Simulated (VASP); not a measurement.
# Ta2O5 (Pmm2) in VASP: single point with r2SCAN

Aim: the single point of Ta2O5 with r2SCAN.

Everything below comes from runs of VASP 6.6.1. Logs are shortened: lines on timing, memory, paths and dates and some standing lists are left out, and cuts for length are marked.

## Step 1: The cell of the first run

The structure is orthorhombic, space group Pmm2 (No. 25). The conventional cell has a = 3.666 Å, b = 3.857 Å, c = 18.912 Å, α = 90.00°, β = 90.00°, γ = 90.00°. Ta (site symmetry mm2) has 4 O at 1.93 to 2.17 Å within 2.6 Å. Ta (site symmetry mm2) has 6 O at 1.93 to 2.17 Å within 2.6 Å. Within 2.4 Å of Ta (site symmetry mm2) lie 6 O at 1.83 to 2.07 Å. Ta (site symmetry mm2) has 6 O at 1.83 to 2.07 Å within 2.4 Å. O (site symmetry mm2) has 2 Ta at 1.93 Å within 2.6 Å. O (site symmetry mm2) has 2 Ta at 1.93 Å within 2.6 Å. Within 3.0 Å of O (site symmetry mm2) lie 3 Ta at 2.07 to 2.17 Å and 8 O at 2.76 to 2.90 Å. Within 3.0 Å of O (site symmetry mm2) lie 3 Ta at 2.07 to 2.17 Å and 9 O at 2.32 to 2.90 Å.

## Step 2: Single point, r2SCAN (the distance across one plane changed)

POSCAR reads:

```
Ta2O5
1.0
   -3.6656528721      0.0000000000      0.0000000000
    0.0000000000     -3.8573466781      0.0000000000
    0.0000000000      0.0000000000     18.9123754614
Ta O
4 10
Direct
    0.5000000000      0.0000000000      0.0306553589
    0.5000000000      0.0000000000      0.3720290665
    0.0000000000      0.0000000000      0.5427159203
    0.0000000000      0.0000000000      0.2013422127
    0.5000000000      0.5000000000      0.0306553589
    0.5000000000      0.5000000000      0.3720290665
    0.0000000000      0.0000000000      0.0919890027
    0.0000000000      0.0000000000      0.4333627103
    0.0000000000      0.5000000000      0.5427159203
    0.0000000000      0.5000000000      0.2013422127
    0.5000000000      0.0000000000      0.5427159203
    0.5000000000      0.0000000000      0.2013422127
    0.0000000000      0.0000000000      0.6520691304
    0.0000000000      0.0000000000      0.3106954228
```

INCAR.step1 reads:

```
SYSTEM = Ta2O5
PREC     = Accurate       ! precision mode
ENCUT    = 520            ! plane-wave cutoff, eV
ISMEAR   = 0              ! smearing method
SIGMA    = 0.05           ! smearing width, eV
LREAL    = .FALSE.        ! projectors in reciprocal space
LASPH    = .TRUE.         ! aspherical terms in the spheres
NELM     = 100            ! most SCF steps
NBANDS   = 65             ! bands
GGA      = PE             ! functional
ALGO     = Normal         ! electronic algorithm
EDIFF    = 1E-4           ! SCF threshold, eV
LWAVE    = .TRUE.         ! write WAVECAR
LCHARG   = .FALSE.        ! write CHGCAR
```

INCAR.step2 reads:

```
SYSTEM = Ta2O5
PREC     = Accurate       ! precision mode
ENCUT    = 520            ! plane-wave cutoff, eV
EDIFF    = 1E-6           ! SCF threshold, eV
ISMEAR   = 0              ! smearing method
SIGMA    = 0.05           ! smearing width, eV
LREAL    = .FALSE.        ! projectors in reciprocal space
LASPH    = .TRUE.         ! aspherical terms in the spheres
NELM     = 100            ! most SCF steps
ALGO     = Normal         ! electronic algorithm
ISIF     = 2              ! what is computed and relaxed
LWAVE    = .FALSE.        ! write WAVECAR
LCHARG   = .FALSE.        ! write CHGCAR
METAGGA  = R2SCAN         ! meta-GGA
LMIXTAU  = .TRUE.       
NBANDS   = 65             ! bands
ISTART   = 1
```

KPOINTS reads:

```
Automatic mesh
0
G
  7 7 2
  0 0 0
```

Potentials or basis: VASP PAW PBE potentials, release 64 (Ta_pv, O).

Command:

```
cat potpaw_PBE.64/Ta_pv/POTCAR potpaw_PBE.64/O/POTCAR > POTCAR
cp INCAR.step1 INCAR
mpirun -np 1 vasp_std > vasp.out
cp INCAR.step2 INCAR
mpirun -np 1 vasp_std > vasp.out
```

OUTCAR:

```text
SYSTEM = Ta2O5
   PREC = Accurate
   ENCUT = 520
   EDIFF = 1E-6
   ISMEAR = 0
   LREAL = .FALSE.
   LASPH = .TRUE.
   NELM = 100
   ISIF = 2
   METAGGA = R2SCAN
   ISTART = 1

 ion  position               nearest neighbor table
   1  0.500  0.000  0.031-   5 1.93   5 1.93   7 2.17   7 2.17
   2  0.500  0.000  0.372-   6 1.93   6 1.93  14 2.17  14 2.17   8 2.17   8 2.17
   3  0.000  0.000  0.543-  11 1.83  11 1.83   9 1.93   9 1.93   8 2.07  13 2.07
   4  0.000  0.000  0.201-  12 1.83  12 1.83  10 1.93  10 1.93   7 2.07  14 2.07
   5  0.500  0.500  0.031-   1 1.93   1 1.93
   6  0.500  0.500  0.372-   2 1.93   2 1.93
   7  0.000  0.000  0.092-   4 2.07   1 2.17   1 2.17
   8  0.000  0.000  0.433-   3 2.07   2 2.17   2 2.17
   9  0.000  0.500  0.543-   3 1.93   3 1.93
  10  0.000  0.500  0.201-   4 1.93   4 1.93
  11  0.500  0.000  0.543-   3 1.83   3 1.83
  12  0.500  0.000  0.201-   4 1.83   4 1.83
  13  0.000  0.000  0.652-   3 2.07
  14  0.000  0.000  0.311-   4 2.07   2 2.17   2 2.17

  LATTYP: Found a simple orthorhombic cell.
 ALAT       =     3.6656528721
 B/A-ratio  =     1.0522945878
 C/A-ratio  =     5.1593470853

  Lattice vectors:

 A1 = (  -3.6656528721,   0.0000000000,   0.0000000000)
 A2 = (   0.0000000000,  -3.8573466781,   0.0000000000)
 A3 = (   0.0000000000,   0.0000000000,  18.9123754614)

Analysis of symmetry for initial positions (statically):
=====================================================================
 Subroutine PRICEL returns:
 Original cell was already a primitive cell.

 Routine SETGRP: Setting up the symmetry group for a
 simple orthorhombic supercell.

 Subroutine GETGRP returns: Found  4 space group operations
 (whereof  4 operations were pure point group operations)
 out of a pool of  8 trial point group operations.

The static configuration has the point symmetry C_2v.

Analysis of symmetry for dynamics (positions and initial velocities):
=====================================================================
 Subroutine PRICEL returns:
 Original cell was already a primitive cell.

 Routine SETGRP: Setting up the symmetry group for a
 simple orthorhombic supercell.

 Subroutine GETGRP returns: Found  4 space group operations
 (whereof  4 operations were pure point group operations)
 out of a pool of  8 trial point group operations.

The dynamic configuration has the point symmetry C_2v.

 Subroutine INISYM returns: Found  4 space group operations
 (whereof  4 operations are pure point group operations),
 and found     1 'primitive' translations

----------------------------------------------------------------------------------------

                                     Primitive cell

  volume of cell :     267.4152

  direct lattice vectors                    reciprocal lattice vectors
    -3.665652872  0.000000000  0.000000000    -0.272802700  0.000000000  0.000000000
     0.000000000 -3.857346678  0.000000000     0.000000000 -0.259245560  0.000000000
     0.000000000  0.000000000 18.912375461     0.000000000  0.000000000  0.052875431

  length of vectors
     3.665652872  3.857346678 18.912375461     0.272802700  0.259245560  0.052875431

  position of ions in fractional coordinates (direct lattice)
     0.500000000  0.000000000  0.030655359
     0.500000000  0.000000000  0.372029066
     0.000000000  0.000000000  0.542715920
     0.000000000  0.000000000  0.201342213
     0.500000000  0.500000000  0.030655359
     0.500000000  0.500000000  0.372029066
     0.000000000  0.000000000  0.091989003
     0.000000000  0.000000000  0.433362710
     0.000000000  0.500000000  0.542715920
     0.000000000  0.500000000  0.201342213
     0.500000000  0.000000000  0.542715920
     0.500000000  0.000000000  0.201342213
     0.000000000  0.000000000  0.652069130
     0.000000000  0.000000000  0.310695423

  ion indices of the primitive-cell ions
   primitive index   ion index
                 1           1
                 2           2
                 3           3
                 4           4
                 5           5
                 6           6
                 7           7
                 8           8
                 9           9
                10          10
                11          11
                12          12
                13          13
                14          14

----------------------------------------------------------------------------------------

 KPOINTS: Automatic mesh

Automatic generation of k-mesh.
 Grid dimensions read from file:
 generate k-points for:    7    7    2

 Generating k-lattice:

  Cartesian coordinates                     Fractional coordinates (reciprocal lattice)
    -0.038971814  0.000000000  0.000000000     0.142857143  0.000000000  0.000000000
     0.000000000 -0.037035080  0.000000000     0.000000000  0.142857143  0.000000000
     0.000000000  0.000000000  0.026437715     0.000000000  0.000000000  0.500000000

  Length of vectors
     0.038971814  0.037035080  0.026437715

  Shift w.r.t. Gamma in fractional coordinates (k-lattice)
     0.000000000  0.000000000  0.000000000

 Subroutine IBZKPT returns following result:
 ===========================================

 Found     32 irreducible k-points:

 Following reciprocal coordinates:
            Coordinates               Weight
  0.000000  0.000000  0.000000      1.000000
  0.142857  0.000000  0.000000      2.000000
  0.285714  0.000000  0.000000      2.000000
  0.428571  0.000000  0.000000      2.000000
  0.000000  0.142857  0.000000      2.000000
  0.142857  0.142857  0.000000      4.000000
[... 16 lines left out ...]
  0.285714  0.142857  0.500000      4.000000
  0.428571  0.142857  0.500000      4.000000
 [... further k-points ...]
   k-points           NKPTS =     32   k-points in BZ     NKDIM =     32   number of bands    NBANDS=     65
   number of dos      NEDOS =    301   number of ions     NIONS =     14
   total plane-waves  NPLWV = 120960
   dimension x,y,z NGX =    28 NGY =   30 NGZ =  144
   dimension x,y,z NGXF=    56 NGYF=   60 NGZF=  288
   ions per type =               4  10
   NGX,Y,Z   is equivalent  to a cutoff of  12.70, 12.93, 12.66 a.u.
   NGXF,Y,Z  is equivalent  to a cutoff of  25.40, 25.86, 25.32 a.u.
 SYSTEM =  Ta2O5
   PREC   = accura    normal or accurate (medium, high low for compatibility)
   ISTART =      1    job   : 0-new  1-cont  2-samecut
   ICHARG =      0    charge: 1-file 2-atom 10-const
   ISPIN  =      1    spin polarized calculation?
   LNONCOLLINEAR =      F non collinear calculations
   LSORBIT =      F    spin-orbit coupling
   LASPH  =      T    aspherical Exc in radial PAW
   ENCUT  =  520.0 eV  38.22 Ry    6.18 a.u.   6.82  7.17 35.16*2*pi/ulx,y,z
   NELM   =    100;   NELMIN=  2; NELMDL=  0     # of ELM steps
   EDIFF  = 0.1E-05   stopping-criterion for ELM
   LREAL  =      F    real-space projection
   EDIFFG = 0.1E-04   stopping-criterion for IOM
   NSW    =      0    number of steps for IOM
   IBRION =     -1    ionic relax: 0-MD 1-quasi-New 2-CG
   NFREE  =      0    steps in history (QN), initial steepest desc. (CG)
   ISIF   =      2    stress and relaxation
   ISYM   =      2    0-nonsym 1-usesym 2-fastsym
   POTIM  = 0.5000    time-step for ionic-motion
   TEBEG  =    0.0;   TEEND  =   0.0 temperature during run
   PSTRESS=    0.0 pullay stress
   NELECT =     104.0000    total number of electrons
   NUPDOWN=      -1.0000    fix difference up-down
   EMIN   =  10.00;   EMAX   =-10.00  energy-range for DOS
   EFERMI =   0.00;   METHOD = LEGACY
   ISMEAR =     0;   SIGMA  =   0.05  broadening in eV -4-tet -1-fermi 0-gaus
   EFERMI_NEDOS =   21; number of points for ismear=-14 and -15
   IALGO  =     38    algorithm
   IMIX   =      4    mixing-type and parameters
     AMIX     =   0.40;   BMIX     =  1.00
     AMIX_MAG =   1.60;   BMIX_MAG =  1.00
  volume/ion in A,a.u.               =      19.10       128.90
  Fermi-wavevector in a.u.,A,eV,Ry     =   1.194971  2.258167 19.428506  1.427955
  Thomas-Fermi vector in A             =   2.330948
   LORBIT       =      0    0 simple, 1 ext, 2 COOP (PROOUT), +10 PAW based schemes
   METAGGA = R2SCAN    functional components
   LHFCALC =     F    Hartree Fock is set to
   AEXX    =    0.0000 exact exchange contribution
   IVDW    =     0    specifies the selected vdW correction
   LEPSILON=     F    determine dielectric tensor
   LRPA    =     F    only Hartree local field effects (RPA)
 non-spin polarized calculation
 Gauss-broadening in eV      SIGMA  =   0.05
  energy-cutoff  :      520.00
  volume of cell :      267.42
 maximum number of plane-waves:      7230
 NGX is ok and might be reduce to    28
   NGX = 13   NGY = 15   NGZ = 71

 number of electron     104.0000025 magnetization

 Free energy of the ion-electron system (eV)
  ---------------------------------------------------
  ext. energy  EPLUGINS =         0.00000000
  ---------------------------------------------------
  free energy    TOTEN  =      -284.56555321 eV

  energy without entropy =     -284.53747545  energy(sigma->0) =     -284.55151433

 E-fermi :  -0.6094     XC(G=0):  -8.3049

 val. band max:       -0.6101941536   @ k =   0.2857   0.1429   0.5000
 cond. band min:      -0.6063133266   @ k =   0.2857   0.0000   0.5000
 fundamental gap:      0.0038808270
 Fermi energy:        -0.6094121174

 k-point     1 :       0.0000    0.0000    0.0000
  band No.  band energies     occupation
      1     -38.6599      2.00000
      2     -38.5900      2.00000
      3     -38.5417      2.00000
      4     -38.4605      2.00000
      5     -38.3102      2.00000
      6     -38.1661      2.00000
[... 1597 lines left out ...]
     63       4.3646      0.00000
     64       5.0919      0.00000

 [... further k-points ...]

 [bands above 64 left out]

------------------------ aborting loop because EDIFF is reached ----------------------------------------

  FORCE on cell =-STRESS in cart. coord.  units (eV):
  Direction    XX          YY          ZZ          XY          YZ          ZX
  --------------------------------------------------------------------------------------
  -------------------------------------------------------------------------------------
  Total       10.8044690      3.7589496     -7.6573904      0.0000000      0.0000000      0.0000000
  in kB       64.7333258     22.5211722    -45.8780851      0.0000000      0.0000000      0.0000000
  external PRESSURE =      13.7921376 kB  Pullay stress =       0.0000000 kB

 VOLUME and BASIS-vectors are now :
 -----------------------------------------------------------------------------
  energy-cutoff  :      520.00
  volume of cell :      267.42
      direct lattice vectors                 reciprocal lattice vectors
    -3.665652872  0.000000000  0.000000000    -0.272802700  0.000000000  0.000000000
     0.000000000 -3.857346678  0.000000000     0.000000000 -0.259245560  0.000000000
     0.000000000  0.000000000 18.912375461     0.000000000  0.000000000  0.052875431

 POSITION                                       TOTAL-FORCE (eV/Angst)
 -----------------------------------------------------------------------------------
     -1.83283      0.00000      0.57977         0.000000      0.000000      4.340438
     -1.83283      0.00000      7.03595         0.000000      0.000000      1.051532
      0.00000      0.00000     10.26405         0.000000      0.000000      4.299269
      0.00000      0.00000      3.80786         0.000000      0.000000      1.782361
     -1.83283     -1.92867      0.57977         0.000000      0.000000     -0.824617
     -1.83283     -1.92867      7.03595         0.000000      0.000000     -0.162199
      0.00000      0.00000      1.73973         0.000000      0.000000     -4.443413
      0.00000      0.00000      8.19592         0.000000      0.000000     -0.997326
      0.00000     -1.92867     10.26405         0.000000      0.000000     -0.144309
      0.00000     -1.92867      3.80786         0.000000      0.000000     -0.328342
     -1.83283      0.00000     10.26405         0.000000      0.000000     -1.128177
     -1.83283      0.00000      3.80786         0.000000      0.000000     -0.101361
      0.00000      0.00000     12.33218         0.000000      0.000000     -2.410939
      0.00000      0.00000      5.87599         0.000000      0.000000     -0.932918
 -----------------------------------------------------------------------------------
    total drift:                               -0.000000      0.000000      0.007298

  FREE ENERGIE OF THE ION-ELECTRON SYSTEM (eV)
  ---------------------------------------------------
  free  energy   TOTEN  =      -284.5655532087 eV

  energy  without entropy=     -284.5374754536  energy(sigma->0) =     -284.55151433
```

It took 1.6 h on 1 thread of Oxide Virtual Turin-like, shared host; peak memory 0.59 GiB.

What came out:

| Quantity | Value |
| --- | --- |
| Free energy | -284.5656 eV |
| Pressure | 1.4 GPa |
| Largest force | 4.443 eV/Å |
| Band gap on the k mesh | zero (bands 52 and 53 overlap by 0.27 eV) |

Forces in eV/Å, atoms in the order of the input:
```
Ta   0.000  0.000  4.340
Ta   0.000  0.000  1.052
Ta   0.000  0.000  4.299
Ta   0.000  0.000  1.782
O    0.000  0.000 -0.825
O    0.000  0.000 -0.162
O    0.000  0.000 -4.443
O    0.000  0.000 -0.997
O    0.000  0.000 -0.144
O    0.000  0.000 -0.328
O    0.000  0.000 -1.128
O    0.000  0.000 -0.101
O    0.000  0.000 -2.411
O    0.000  0.000 -0.933
```

Caveat: the cell differs from its parent crystal (the distance across one plane changed); the PAW data sets were made with another functional, which shifts forces and pressure a little; spin-orbit coupling is left out, which moves the levels of the heavy elements.
